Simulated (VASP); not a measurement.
# Cu3Sn (P6_3/mmc) in VASP: single point with PBEsol

Aim: the single point of Cu3Sn with PBEsol.

All numbers are computed with VASP 6.6.1; they aren't measurements. Logs are shortened: lines on timing, memory, paths and dates and some standing lists are left out, and cuts for length are marked.

### 1 The cell of the first run

It takes space group P6_3/mmc (No. 194, hexagonal). The conventional cell has a = 5.482 Å, b = 5.482 Å, c = 4.250 Å, α = 90.00°, β = 90.00°, γ = 120.00°. Cu (site symmetry mm2) has 8 Cu at 2.56 to 2.92 Å and 4 Sn at 2.71 to 2.74 Å within 3.4 Å. Within 3.6 Å of Sn (site symmetry -6m2) lie 12 Cu at 2.71 to 2.74 Å.

### 2 Single point, PBEsol

File INCAR:

```
  PREC = Accurate
  ENCUT = 520
  EDIFF = 1E-6
  ISMEAR = 0
  SIGMA = 0.15
  LREAL = False
  LASPH = True
  NELM = 60
  ALGO = Fast
  ISIF = 2
  LWAVE = False
  LCHARG = True
  GGA = PS
  LELF = True
  LVHAR = True
  NBANDS = 57
```

File KPOINTS:

```
regular mesh
0
Gamma
  9 9 10
```

File POSCAR:

```
Cu3Sn
1.0
    5.4816641688      0.0000000000      0.0000000000
   -2.7408320844      4.7472604252      0.0000000000
    0.0000000000      0.0000000000      4.2504408909
Cu Sn
6 2
Direct
    0.1557527790      0.8442472210      0.7500000000
    0.3115055580      0.1557527790      0.2500000000
    0.8442472210      0.6884944420      0.2500000000
    0.1557527790      0.3115055580      0.7500000000
    0.6884944420      0.8442472210      0.7500000000
    0.8442472210      0.1557527790      0.2500000000
    0.3333333333      0.6666666667      0.2500000000
    0.6666666667      0.3333333333      0.7500000000
```

Potentials or basis: VASP PAW PBE potentials, release 64 (Cu, Sn_d).

On the command line:

```sh
$ cat potpaw_PBE.64/Cu/POTCAR potpaw_PBE.64/Sn_d/POTCAR > POTCAR
$ mpirun -np 1 vasp_std > vasp.out
```

OUTCAR:

```text
PREC = Accurate
   ENCUT = 520
   EDIFF = 1E-6
   ISMEAR = 0
   LREAL = False
   LASPH = True
   NELM = 60
   ISIF = 2
   GGA = PS

 ion  position               nearest neighbor table
   1  0.156  0.844  0.750-   5 2.56   4 2.56   3 2.59   3 2.59   2 2.59   2 2.59   7 2.71   7 2.71
                             8 2.74   8 2.74
   2  0.312  0.156  0.250-   6 2.56   3 2.56   4 2.59   4 2.59   1 2.59   1 2.59   8 2.71   8 2.71
                             7 2.74   7 2.74
   3  0.844  0.688  0.250-   2 2.56   6 2.56   1 2.59   1 2.59   5 2.59   5 2.59   8 2.71   8 2.71
                             7 2.74   7 2.74
   4  0.156  0.312  0.750-   1 2.56   5 2.56   6 2.59   6 2.59   2 2.59   2 2.59   7 2.71   7 2.71
                             8 2.74   8 2.74
   5  0.688  0.844  0.750-   1 2.56   4 2.56   3 2.59   3 2.59   6 2.59   6 2.59   7 2.71   7 2.71
                             8 2.74   8 2.74
   6  0.844  0.156  0.250-   2 2.56   3 2.56   4 2.59   4 2.59   5 2.59   5 2.59   8 2.71   8 2.71
                             7 2.74   7 2.74
   7  0.333  0.667  0.250-   1 2.71   1 2.71   5 2.71   5 2.71   4 2.71   4 2.71   3 2.74   2 2.74
                             6 2.74   6 2.74   3 2.74   2 2.74
   8  0.667  0.333  0.750-   6 2.71   6 2.71   2 2.71   2 2.71   3 2.71   3 2.71   4 2.74   5 2.74
                             1 2.74   1 2.74   4 2.74   5 2.74

  LATTYP: Found a hexagonal cell.
 ALAT       =     5.4816641688
 C/A-ratio  =     0.7753924283

  Lattice vectors:

 A1 = (   5.4816641688,   0.0000000000,   0.0000000000)
 A2 = (  -2.7408320844,   4.7472604252,   0.0000000000)
 A3 = (   0.0000000000,   0.0000000000,   4.2504408909)

Analysis of symmetry for initial positions (statically):
=====================================================================
 Subroutine PRICEL returns:
 Original cell was already a primitive cell.

 Routine SETGRP: Setting up the symmetry group for a
 hexagonal supercell.

 Subroutine GETGRP returns: Found 24 space group operations
 (whereof 12 operations were pure point group operations)
 out of a pool of 24 trial point group operations.

The static configuration has the point symmetry D_3d.
 The point group associated with its full space group is D_6h.

Analysis of symmetry for dynamics (positions and initial velocities):
=====================================================================
 Subroutine PRICEL returns:
 Original cell was already a primitive cell.

 Routine SETGRP: Setting up the symmetry group for a
 hexagonal supercell.

 Subroutine GETGRP returns: Found 24 space group operations
 (whereof 12 operations were pure point group operations)
 out of a pool of 24 trial point group operations.

The dynamic configuration has the point symmetry D_3d.
 The point group associated with its full space group is D_6h.

 Subroutine INISYM returns: Found 24 space group operations
 (whereof 12 operations are pure point group operations),
 and found     1 'primitive' translations

----------------------------------------------------------------------------------------

                                     Primitive cell

  volume of cell :     110.6087

  direct lattice vectors                    reciprocal lattice vectors
     5.481664169  0.000000000  0.000000000     0.182426353  0.105323904  0.000000000
    -2.740832084  4.747260425  0.000000000     0.000000000  0.210647807  0.000000000
     0.000000000  0.000000000  4.250440891     0.000000000  0.000000000  0.235269711

  length of vectors
     5.481664169  5.481664169  4.250440891     0.210647807  0.210647807  0.235269711

  position of ions in fractional coordinates (direct lattice)
     0.155752779  0.844247221  0.750000000
     0.311505558  0.155752779  0.250000000
     0.844247221  0.688494442  0.250000000
     0.155752779  0.311505558  0.750000000
     0.688494442  0.844247221  0.750000000
     0.844247221  0.155752779  0.250000000
     0.333333333  0.666666667  0.250000000
     0.666666667  0.333333333  0.750000000

  ion indices of the primitive-cell ions
   primitive index   ion index
                 1           1
                 2           2
                 3           3
                 4           4
                 5           5
                 6           6
                 7           7
                 8           8

----------------------------------------------------------------------------------------

 KPOINTS: regular mesh

Automatic generation of k-mesh.
 Grid dimensions read from file:
 generate k-points for:    9    9   10

 Generating k-lattice:

  Cartesian coordinates                     Fractional coordinates (reciprocal lattice)
     0.020269595  0.011702656  0.000000000     0.111111111  0.000000000  0.000000000
     0.000000000  0.023405312  0.000000000     0.000000000  0.111111111  0.000000000
     0.000000000  0.000000000  0.023526971     0.000000000  0.000000000  0.100000000

  Length of vectors
     0.023405312  0.023405312  0.023526971

  Shift w.r.t. Gamma in fractional coordinates (k-lattice)
     0.000000000  0.000000000  0.000000000

 Subroutine IBZKPT returns following result:
 ===========================================

 Found     72 irreducible k-points:

 Following reciprocal coordinates:
            Coordinates               Weight
  0.000000  0.000000  0.000000      1.000000
  0.111111 -0.000000  0.000000      6.000000
  0.222222 -0.000000  0.000000      6.000000
  0.333333 -0.000000  0.000000      6.000000
  0.444444 -0.000000  0.000000      6.000000
  0.111111  0.111111  0.000000      6.000000
[... 16 lines left out ...]
  0.333333  0.222222  0.100000     24.000000
  0.333333  0.333333  0.100000      4.000000
 [... further k-points ...]
   k-points           NKPTS =     72   k-points in BZ     NKDIM =     72   number of bands    NBANDS=     57
   number of dos      NEDOS =    301   number of ions     NIONS =      8
   total plane-waves  NPLWV =  56448
   dimension x,y,z NGX =    42 NGY =   42 NGZ =   32
   dimension x,y,z NGXF=    84 NGYF=   84 NGZF=   64
   ions per type =               6   2
   NGX,Y,Z   is equivalent  to a cutoff of  12.74, 12.74, 12.52 a.u.
   NGXF,Y,Z  is equivalent  to a cutoff of  25.48, 25.48, 25.03 a.u.
 SYSTEM =  unknown system
   PREC   = accura    normal or accurate (medium, high low for compatibility)
   ISTART =      0    job   : 0-new  1-cont  2-samecut
   ICHARG =      2    charge: 1-file 2-atom 10-const
   ISPIN  =      1    spin polarized calculation?
   LNONCOLLINEAR =      F non collinear calculations
   LSORBIT =      F    spin-orbit coupling
   LASPH  =      T    aspherical Exc in radial PAW
   ENCUT  =  520.0 eV  38.22 Ry    6.18 a.u.  10.19 10.19  7.90*2*pi/ulx,y,z
   NELM   =     60;   NELMIN=  2; NELMDL= -5     # of ELM steps
   EDIFF  = 0.1E-05   stopping-criterion for ELM
   LREAL  =      F    real-space projection
   EDIFFG = 0.1E-04   stopping-criterion for IOM
   NSW    =      0    number of steps for IOM
   IBRION =     -1    ionic relax: 0-MD 1-quasi-New 2-CG
   NFREE  =      0    steps in history (QN), initial steepest desc. (CG)
   ISIF   =      2    stress and relaxation
   ISYM   =      2    0-nonsym 1-usesym 2-fastsym
   POTIM  = 0.5000    time-step for ionic-motion
   TEBEG  =    0.0;   TEEND  =   0.0 temperature during run
   PSTRESS=    0.0 pullay stress
   NELECT =      94.0000    total number of electrons
   NUPDOWN=      -1.0000    fix difference up-down
   EMIN   =  10.00;   EMAX   =-10.00  energy-range for DOS
   EFERMI =   0.00;   METHOD = LEGACY
   ISMEAR =     0;   SIGMA  =   0.15  broadening in eV -4-tet -1-fermi 0-gaus
   EFERMI_NEDOS =   21; number of points for ismear=-14 and -15
   IALGO  =     68    algorithm
   IMIX   =      4    mixing-type and parameters
     AMIX     =   0.40;   BMIX     =  1.00
     AMIX_MAG =   1.60;   BMIX_MAG =  1.00
  volume/ion in A,a.u.               =      13.83        93.30
  Fermi-wavevector in a.u.,A,eV,Ry     =   1.550676  2.930352 32.716500  2.404595
  Thomas-Fermi vector in A             =   2.655305
   LORBIT       =      0    0 simple, 1 ext, 2 COOP (PROOUT), +10 PAW based schemes
   GGA     = PS    functional components
   LHFCALC =     F    Hartree Fock is set to
   AEXX    =    0.0000 exact exchange contribution
   IVDW    =     0    specifies the selected vdW correction
   LEPSILON=     F    determine dielectric tensor
   LRPA    =     F    only Hartree local field effects (RPA)
 non-spin polarized calculation
 RMM-DIIS sequential band-by-band and
 Gauss-broadening in eV      SIGMA  =   0.15
  energy-cutoff  :      520.00
  volume of cell :      110.61
 maximum number of plane-waves:      3018
 NGX is ok and might be reduce to    42
   NGX = 21   NGY = 21   NGZ = 15

 number of electron      94.0000014 magnetization

 Free energy of the ion-electron system (eV)
  ---------------------------------------------------
  ext. energy  EPLUGINS =         0.00000000
  ---------------------------------------------------
  free energy    TOTEN  =       -34.55265422 eV

  energy without entropy =      -34.53288981  energy(sigma->0) =      -34.54277201

 E-fermi :   9.3743     XC(G=0): -12.6060

 val. band max:        9.3723034530   @ k =   0.3333   0.1111   0.0000
 cond. band min:       9.4087268063   @ k =   0.3333   0.1111   0.2000
 fundamental gap:      0.0364233533
 Fermi energy:         9.3742613069

 k-point     1 :       0.0000    0.0000    0.0000
  band No.  band energies     occupation
      1     -12.1197      2.00000
      2     -12.1089      2.00000
      3     -12.1089      2.00000
      4     -12.1000      2.00000
      5     -12.1000      2.00000
      6     -12.0934      2.00000
[... 49 lines left out ...]
     56      15.1402      0.00000
     57      16.9850      0.00000

 k-point     2 :       0.1111   -0.0000    0.0000
  band No.  band energies     occupation
      1     -12.1187      2.00000
      2     -12.1094      2.00000
      3     -12.1078      2.00000
      4     -12.1022      2.00000
      5     -12.1019      2.00000
      6     -12.0917      2.00000
[... 49 lines left out ...]
     56      15.8039      0.00000
     57      17.1168      0.00000

 k-point     3 :       0.2222   -0.0000    0.0000
  band No.  band energies     occupation
      1     -12.1166      2.00000
      2     -12.1106      2.00000
      3     -12.1050      2.00000
      4     -12.1045      2.00000
      5     -12.1039      2.00000
      6     -12.0903      2.00000
[... 1194 lines left out ...]
      1     -12.1143      2.00000
      2     -12.1135      2.00000
      3     -12.1060      2.00000
      4     -12.0983      2.00000
      5     -12.0918      2.00000
      6     -12.0914      2.00000
[... 49 lines left out ...]
     56      15.3701      0.00000
     57      15.8492      0.00000

 k-point    24 :       0.3333    0.3333    0.1000
  band No.  band energies     occupation
      1     -12.1145      2.00000
      2     -12.1139      2.00000
      3     -12.1021      2.00000
      4     -12.1021      2.00000
      5     -12.0880      2.00000
      6     -12.0880      2.00000
[... 49 lines left out ...]
     56      16.0992      0.00000
     57      16.2496      0.00000

 [... further k-points ...]
[... 5 lines left out ...]
  --------------------------------------------------------------------------------------
  -------------------------------------------------------------------------------------
  Total        0.3438259      0.3438259      0.2711977      0.0000000     -0.0000000      0.0000000
  in kB        4.9803476      4.9803476      3.9283226      0.0000000     -0.0000000      0.0000000
  external PRESSURE =       4.6296726 kB  Pullay stress =       0.0000000 kB

 VOLUME and BASIS-vectors are now :
 -----------------------------------------------------------------------------
  energy-cutoff  :      520.00
  volume of cell :      110.61
      direct lattice vectors                 reciprocal lattice vectors
     5.481664169  0.000000000  0.000000000     0.182426353  0.105323904  0.000000000
    -2.740832084  4.747260425  0.000000000     0.000000000  0.210647807  0.000000000
     0.000000000  0.000000000  4.250440891     0.000000000  0.000000000  0.235269711

 POSITION                                       TOTAL-FORCE (eV/Angst)
 -----------------------------------------------------------------------------------
     -1.46016      4.00786      3.18783         0.005572     -0.003217      0.000000
      1.28068      0.73940      1.06261         0.005572      0.003217     -0.000000
      2.74083      3.26846      1.06261        -0.000000     -0.006434     -0.000000
     -0.00000      1.47880      3.18783        -0.000000      0.006434      0.000000
      1.46016      4.00786      3.18783        -0.005572     -0.003217      0.000000
      4.20099      0.73940      1.06261        -0.005572      0.003217     -0.000000
     -0.00000      3.16484      1.06261        -0.000000      0.000000      0.000000
      2.74083      1.58242      3.18783        -0.000000      0.000000      0.000000
 -----------------------------------------------------------------------------------
    total drift:                                0.000000     -0.000000      0.000000

  FREE ENERGIE OF THE ION-ELECTRON SYSTEM (eV)
  ---------------------------------------------------
  free  energy   TOTEN  =       -34.5526542169 eV

  energy  without entropy=      -34.5328898071  energy(sigma->0) =      -34.54277201
```

Wall time 6.8 min (1 thread of Oxide Virtual Turin-like, shared host); peak memory 0.43 GiB.

Results:

```
Free energy            : -34.5527 eV
Pressure               : 0.5 GPa
Largest force          : 0.006 eV/Å
Band gap on the k mesh : zero (bands 47 and 48 overlap by 2.97 eV)
```

Forces in eV/Å, atoms in the order of the input:
```
Cu   0.006 -0.003  0.000
Cu   0.006  0.003  0.000
Cu   0.000 -0.006  0.000
Cu   0.000  0.006  0.000
Cu  -0.006 -0.003  0.000
Cu  -0.006  0.003  0.000
Sn   0.000  0.000  0.000
Sn   0.000  0.000  0.000
```

Stress tensor (GPa, compression positive):
```
0.50 0.00 0.00
0.00 0.50 0.00
0.00 0.00 0.39
```

Caveat: the PAW data sets were made with another functional, which shifts forces and pressure a little; spin-orbit coupling is left out, which moves the levels of the heavy elements.

The gap in the log of VASP goes by the Fermi energy; the results here count the filled bands.